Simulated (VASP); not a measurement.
## CuAgO2 under changes of volume

One of the cells (11.576 Å³/atom); the others are scaled copies at fixed shape and fractional positions:

```
Ag Cu O
1.0
     2.95157    0.00000    0.00000
     1.23086    3.73859    0.00000
     1.43869    0.84555    4.19623
Ag Cu O
1 1 2
Direct
  0.00000 0.00000 0.00000
  0.50000 0.50000 0.50000
  0.83081 0.66293 0.71645
  0.16919 0.33707 0.28355
```

The cell comes from a database or a generator and needn't be the stable form of this composition.

```yaml
Program: VASP 6.6.1
Functional: PBE
Potentials_or_basis: VASP PAW PBE potentials, release 64 (Ag, Cu, O)
Cutoff: 520 eV
k_mesh: 10 × 7 × 7
Occupations: fermi-dirac, width 0.05 eV
Spin: no spin polarisation
```

```csv
volume (Å³/atom),energy over the lowest point (meV/atom),pressure (GPa),largest force (eV/Å)
10.668,?,?,?
10.895,30.46,12.2,0.375
11.122,15.65,8.4,0.238
11.576,0.95,1.8,0.199
11.803,0.00,-0.9,0.295
12.030,2.70,-3.3,0.400
```

**Question.** What does the run at 10.668 Å³/atom give?

**Answer.** Energy over the lowest point 51.06 meV/atom; pressure 16.6 GPa; largest force 0.540 eV/Å.

Worked out: A Birch-Murnaghan fit of order 3 (a polynomial in V^(-2/3)) to the other rows has its minimum at 11.75 Å³/atom with B0 = V·E''(V) = 137 GPa and B' = 4.9 at fixed shape and positions, which overstates the stiffness. It gives 51.07 meV/atom at 10.668 Å³/atom, against the run's 51.06, and -dE/dV = 16.8 GPa, against 16.6.

Energies are extrapolated to zero smearing.

Caveats: the run has no spin polarisation.

Time and hardware: 6 timed runs behind this (PBE equation of state; inputs of 4 atoms) needed 3 to 4.4 min of wall time each (median 4.1 min), on one MPI rank of Intel Xeon Platinum 8488C (Sapphire Rapids). Launch command: `mpirun -np 1 vasp_std > vasp.out`. The hosts were shared, so the times are rough.
